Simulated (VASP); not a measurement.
# ScCd3 (P6_3/mmc) in VASP: single point with PBEsol

Aim: the single point of ScCd3 with PBEsol.

All numbers are computed with VASP 6.6.1; they aren't measurements. Logs are shortened: lines on timing, memory, paths and dates and some standing lists are left out, and cuts for length are marked.

### 1 The cell of the first run

The structure is hexagonal, space group P6_3/mmc (No. 194). The conventional cell has a = 6.271 Å, b = 6.271 Å, c = 4.794 Å, α = 90.00°, β = 90.00°, γ = 120.00°. Within 4.0 Å of Sc (site symmetry -6m2) lie 12 Cd at 3.01 to 3.14 Å. Cd (site symmetry mm2) has 8 Cd at 3.00 to 3.14 Å and 4 Sc at 3.01 to 3.14 Å within 4.0 Å.

### 2 Single point, PBEsol

Contents of INCAR:

```
ALGO = Normal
EDIFF = 1E-6
ENCUT = 520
GGA = PS
ISIF = 2
ISMEAR = -1
LASPH = True
LCHARG = False
LREAL = False
LWAVE = False
NBANDS = 57
NELM = 100
PREC = Accurate
SIGMA = 0.05
```

Contents of KPOINTS:

```
k-points
0
Gamma
  7 7 8
```

Contents of POSCAR:

```
ScCd3
1.0
    6.2713076294      0.0000000000      0.0000000000
   -3.1356538147      5.4311117220      0.0000000000
    0.0000000000      0.0000000000      4.7944978874
Sc Cd
2 6
Direct
    0.3333333333      0.6666666667      0.2500000000
    0.6666666667      0.3333333333      0.7500000000
    0.8337642146      0.6675284292      0.2500000000
    0.1662357854      0.8337642146      0.7500000000
    0.6675284292      0.8337642146      0.7500000000
    0.3324715708      0.1662357854      0.2500000000
    0.8337642146      0.1662357854      0.2500000000
    0.1662357854      0.3324715708      0.7500000000
```

Potentials or basis: VASP PAW PBE potentials, release 64 (Sc_sv, Cd).

The run is started by

```
$ cat potpaw_PBE.64/Sc_sv/POTCAR potpaw_PBE.64/Cd/POTCAR > POTCAR
$ mpirun -np 1 vasp_std > vasp.out
```

OUTCAR:

```text
EDIFF = 1E-6
   ENCUT = 520
   GGA = PS
   ISIF = 2
   ISMEAR = -1
   LASPH = True
   LREAL = False
   NELM = 100
   PREC = Accurate

 ion  position               nearest neighbor table
   1  0.333  0.667  0.250-   4 3.01   4 3.01   8 3.01   8 3.01   5 3.01   5 3.01   6 3.14   3 3.14
                             7 3.14   7 3.14   6 3.14   3 3.14
   2  0.667  0.333  0.750-   7 3.01   7 3.01   3 3.01   3 3.01   6 3.01   6 3.01   5 3.14   8 3.14
                             4 3.14   4 3.14   5 3.14   8 3.14
   3  0.834  0.668  0.250-   4 3.00   4 3.00   5 3.00   5 3.00   2 3.01   2 3.01   7 3.13   6 3.13
                             1 3.14   1 3.14   7 3.14   6 3.14
   4  0.166  0.834  0.750-   6 3.00   6 3.00   3 3.00   3 3.00   1 3.01   1 3.01   8 3.13   5 3.13
                             2 3.14   2 3.14   8 3.14   5 3.14
   5  0.668  0.834  0.750-   7 3.00   7 3.00   3 3.00   3 3.00   1 3.01   1 3.01   8 3.13   4 3.13
                             2 3.14   2 3.14   8 3.14   4 3.14
   6  0.332  0.166  0.250-   4 3.00   4 3.00   8 3.00   8 3.00   2 3.01   2 3.01   3 3.13   7 3.13
                             1 3.14   1 3.14   3 3.14   7 3.14
   7  0.834  0.166  0.250-   5 3.00   5 3.00   8 3.00   8 3.00   2 3.01   2 3.01   3 3.13   6 3.13
                             1 3.14   1 3.14   3 3.14   6 3.14
   8  0.166  0.332  0.750-   7 3.00   7 3.00   6 3.00   6 3.00   1 3.01   1 3.01   5 3.13   4 3.13
                             2 3.14   2 3.14   4 3.14   5 3.14

  LATTYP: Found a hexagonal cell.
 ALAT       =     6.2713076294
 C/A-ratio  =     0.7645132675

  Lattice vectors:

 A1 = (   6.2713076294,   0.0000000000,   0.0000000000)
 A2 = (  -3.1356538147,   5.4311117220,   0.0000000000)
 A3 = (   0.0000000000,   0.0000000000,   4.7944978874)

Analysis of symmetry for initial positions (statically):
=====================================================================
 Subroutine PRICEL returns:
 Original cell was already a primitive cell.

 Routine SETGRP: Setting up the symmetry group for a
 hexagonal supercell.

 Subroutine GETGRP returns: Found 24 space group operations
 (whereof 12 operations were pure point group operations)
 out of a pool of 24 trial point group operations.

The static configuration has the point symmetry D_3d.
 The point group associated with its full space group is D_6h.

Analysis of symmetry for dynamics (positions and initial velocities):
=====================================================================
 Subroutine PRICEL returns:
 Original cell was already a primitive cell.

 Routine SETGRP: Setting up the symmetry group for a
 hexagonal supercell.

 Subroutine GETGRP returns: Found 24 space group operations
 (whereof 12 operations were pure point group operations)
 out of a pool of 24 trial point group operations.

The dynamic configuration has the point symmetry D_3d.
 The point group associated with its full space group is D_6h.

 Subroutine INISYM returns: Found 24 space group operations
 (whereof 12 operations are pure point group operations),
 and found     1 'primitive' translations

----------------------------------------------------------------------------------------

                                     Primitive cell

  volume of cell :     163.3014

  direct lattice vectors                    reciprocal lattice vectors
     6.271307629  0.000000000  0.000000000     0.159456378  0.092062183  0.000000000
    -3.135653815  5.431111722  0.000000000     0.000000000  0.184124366  0.000000000
     0.000000000  0.000000000  4.794497887     0.000000000  0.000000000  0.208572414

  length of vectors
     6.271307629  6.271307629  4.794497887     0.184124366  0.184124366  0.208572414

  position of ions in fractional coordinates (direct lattice)
     0.333333333  0.666666667  0.250000000
     0.666666667  0.333333333  0.750000000
     0.833764215  0.667528429  0.250000000
     0.166235785  0.833764215  0.750000000
     0.667528429  0.833764215  0.750000000
     0.332471571  0.166235785  0.250000000
     0.833764215  0.166235785  0.250000000
     0.166235785  0.332471571  0.750000000

  ion indices of the primitive-cell ions
   primitive index   ion index
                 1           1
                 2           2
                 3           3
                 4           4
                 5           5
                 6           6
                 7           7
                 8           8

----------------------------------------------------------------------------------------

 KPOINTS: k-points

Automatic generation of k-mesh.
 Grid dimensions read from file:
 generate k-points for:    7    7    8

 Generating k-lattice:

  Cartesian coordinates                     Fractional coordinates (reciprocal lattice)
     0.022779483  0.013151740  0.000000000     0.142857143  0.000000000  0.000000000
     0.000000000  0.026303481  0.000000000     0.000000000  0.142857143  0.000000000
     0.000000000  0.000000000  0.026071552     0.000000000  0.000000000  0.125000000

  Length of vectors
     0.026303481  0.026303481  0.026071552

  Shift w.r.t. Gamma in fractional coordinates (k-lattice)
     0.000000000  0.000000000  0.000000000

 Subroutine IBZKPT returns following result:
 ===========================================

 Found     40 irreducible k-points:

 Following reciprocal coordinates:
            Coordinates               Weight
  0.000000  0.000000  0.000000      1.000000
  0.142857  0.000000  0.000000      6.000000
  0.285714  0.000000  0.000000      6.000000
  0.428571  0.000000  0.000000      6.000000
  0.142857  0.142857  0.000000      6.000000
  0.285714  0.142857  0.000000     12.000000
[... 16 lines left out ...]
  0.428571  0.142857  0.250000     12.000000
  0.285714  0.285714  0.250000     12.000000
 [... further k-points ...]
   k-points           NKPTS =     40   k-points in BZ     NKDIM =     40   number of bands    NBANDS=     57
   number of dos      NEDOS =    301   number of ions     NIONS =      8
   total plane-waves  NPLWV =  82944
   dimension x,y,z NGX =    48 NGY =   48 NGZ =   36
   dimension x,y,z NGXF=    96 NGYF=   96 NGZF=   72
   ions per type =               2   6
   NGX,Y,Z   is equivalent  to a cutoff of  12.72, 12.72, 12.48 a.u.
   NGXF,Y,Z  is equivalent  to a cutoff of  25.45, 25.45, 24.97 a.u.
 SYSTEM =  unknown system
   PREC   = accura    normal or accurate (medium, high low for compatibility)
   ISTART =      0    job   : 0-new  1-cont  2-samecut
   ICHARG =      2    charge: 1-file 2-atom 10-const
   ISPIN  =      1    spin polarized calculation?
   LNONCOLLINEAR =      F non collinear calculations
   LSORBIT =      F    spin-orbit coupling
   LASPH  =      T    aspherical Exc in radial PAW
   ENCUT  =  520.0 eV  38.22 Ry    6.18 a.u.  11.66 11.66  8.91*2*pi/ulx,y,z
   NELM   =    100;   NELMIN=  2; NELMDL= -5     # of ELM steps
   EDIFF  = 0.1E-05   stopping-criterion for ELM
   LREAL  =      F    real-space projection
[... 7 lines left out ...]
   TEBEG  =    0.0;   TEEND  =   0.0 temperature during run
   PSTRESS=    0.0 pullay stress
   NELECT =      94.0000    total number of electrons
   NUPDOWN=      -1.0000    fix difference up-down
   EMIN   =  10.00;   EMAX   =-10.00  energy-range for DOS
   EFERMI =   0.00;   METHOD = LEGACY
   ISMEAR =    -1;   SIGMA  =   0.05  broadening in eV -4-tet -1-fermi 0-gaus
   EFERMI_NEDOS =   21; number of points for ismear=-14 and -15
   IALGO  =     38    algorithm
   IMIX   =      4    mixing-type and parameters
     AMIX     =   0.40;   BMIX     =  1.00
     AMIX_MAG =   1.60;   BMIX_MAG =  1.00
  volume/ion in A,a.u.               =      20.41       137.75
  Fermi-wavevector in a.u.,A,eV,Ry     =   1.361823  2.573473 25.232861  1.854563
  Thomas-Fermi vector in A             =   2.488366
   LORBIT       =      0    0 simple, 1 ext, 2 COOP (PROOUT), +10 PAW based schemes
   GGA     = PS    functional components
   LHFCALC =     F    Hartree Fock is set to
   AEXX    =    0.0000 exact exchange contribution
   IVDW    =     0    specifies the selected vdW correction
   LEPSILON=     F    determine dielectric tensor
   LRPA    =     F    only Hartree local field effects (RPA)
 non-spin polarized calculation
  energy-cutoff  :      520.00
  volume of cell :      163.30
 maximum number of plane-waves:      4420
 NGX is ok and might be reduce to    48
   NGX = 23   NGY = 23   NGZ = 17

 number of electron      93.9999993 magnetization

 Free energy of the ion-electron system (eV)
  ---------------------------------------------------
  ext. energy  EPLUGINS =         0.00000000
  ---------------------------------------------------
  free energy    TOTEN  =       -22.52275041 eV

  energy without entropy =      -22.48624231  energy(sigma->0) =      -22.50449636

 E-fermi :   3.4574     XC(G=0): -11.3372

 val. band max:        3.4543129099   @ k =   0.2857   0.2857   0.0000
 cond. band min:       3.5076536158   @ k =   0.2857   0.1429   0.1250
 fundamental gap:      0.0533407060
 Fermi energy:         3.4574280519

 k-point     1 :       0.0000    0.0000    0.0000
  band No.  band energies     occupation
      1     -46.1645      2.00000
      2     -46.1633      2.00000
      3     -24.9605      2.00000
      4     -24.9519      2.00000
      5     -24.8815      2.00000
      6     -24.8815      2.00000
[... 49 lines left out ...]
     56       5.9996      0.00000
     57       7.0105      0.00000

 k-point     2 :       0.1429    0.0000    0.0000
  band No.  band energies     occupation
      1     -46.1644      2.00000
      2     -46.1633      2.00000
      3     -24.9601      2.00000
      4     -24.9523      2.00000
      5     -24.8818      2.00000
      6     -24.8815      2.00000
[... 49 lines left out ...]
     56       6.2814      0.00000
     57       6.9047      0.00000
[... 1258 lines left out ...]
     56       6.4999      0.00000
     57       7.0247      0.00000

 k-point    24 :       0.2857    0.2857    0.2500
  band No.  band energies     occupation
      1     -46.1639      2.00000
      2     -46.1637      2.00000
      3     -24.9588      2.00000
      4     -24.9577      2.00000
      5     -24.8819      2.00000
      6     -24.8779      2.00000
[... 49 lines left out ...]
     56       6.2971      0.00000
     57       6.7378      0.00000

 [... further k-points ...]

------------------------ aborting loop because EDIFF is reached ----------------------------------------

  FORCE on cell =-STRESS in cart. coord.  units (eV):
  Direction    XX          YY          ZZ          XY          YZ          ZX
  --------------------------------------------------------------------------------------
  -------------------------------------------------------------------------------------
  Total        0.3108177      0.3108177      0.3704317      0.0000000      0.0000000      0.0000000
  in kB        3.0494836      3.0494836      3.6343664      0.0000000      0.0000000      0.0000000
  external PRESSURE =       3.2444445 kB  Pullay stress =       0.0000000 kB

 VOLUME and BASIS-vectors are now :
 -----------------------------------------------------------------------------
  energy-cutoff  :      520.00
  volume of cell :      163.30
      direct lattice vectors                 reciprocal lattice vectors
     6.271307629  0.000000000  0.000000000     0.159456378  0.092062183  0.000000000
    -3.135653815  5.431111722  0.000000000     0.000000000  0.184124366  0.000000000
     0.000000000  0.000000000  4.794497887     0.000000000  0.000000000  0.208572414

 POSITION                                       TOTAL-FORCE (eV/Angst)
 -----------------------------------------------------------------------------------
     -0.00000      3.62074      1.19862         0.000000      0.000000      0.000000
      3.13565      1.81037      3.59587         0.000000      0.000000      0.000000
      3.13565      3.62542      1.19862         0.000000     -0.006542     -0.000000
     -1.57188      4.52827      3.59587         0.005665     -0.003271     -0.000000
      1.57188      4.52827      3.59587        -0.005665     -0.003271     -0.000000
      1.56377      0.90285      1.19862         0.005665      0.003271      0.000000
      4.70753      0.90285      1.19862        -0.005665      0.003271      0.000000
     -0.00000      1.80569      3.59587        -0.000000      0.006542      0.000000
 -----------------------------------------------------------------------------------
    total drift:                               -0.000000      0.000000      0.000000

  FREE ENERGIE OF THE ION-ELECTRON SYSTEM (eV)
  ---------------------------------------------------
  free  energy   TOTEN  =       -22.5227504059 eV

  energy  without entropy=      -22.4862423081  energy(sigma->0) =      -22.50449636
```

It took 5.7 min on 1 thread of Intel Xeon Platinum 8259CL at 2.50GHz (Skylake/Cascade Lake), shared host; peak memory 0.44 GiB.

What came out:

* Free energy: -22.5228 eV
* Pressure: 0.3 GPa
* Largest force: 0.007 eV/Å
* Band gap on the k mesh: zero (bands 47 and 48 overlap by 1.95 eV)

Forces in eV/Å, atoms in the order of the input:
```
Sc   0.000  0.000  0.000
Sc   0.000  0.000  0.000
Cd   0.000 -0.007  0.000
Cd   0.006 -0.003  0.000
Cd  -0.006 -0.003  0.000
Cd   0.006  0.003  0.000
Cd  -0.006  0.003  0.000
Cd   0.000  0.007  0.000
```

Caveat: the PAW data sets were made with another functional, which shifts forces and pressure a little.

The gap in the log of VASP goes by the Fermi energy; the results here count the filled bands.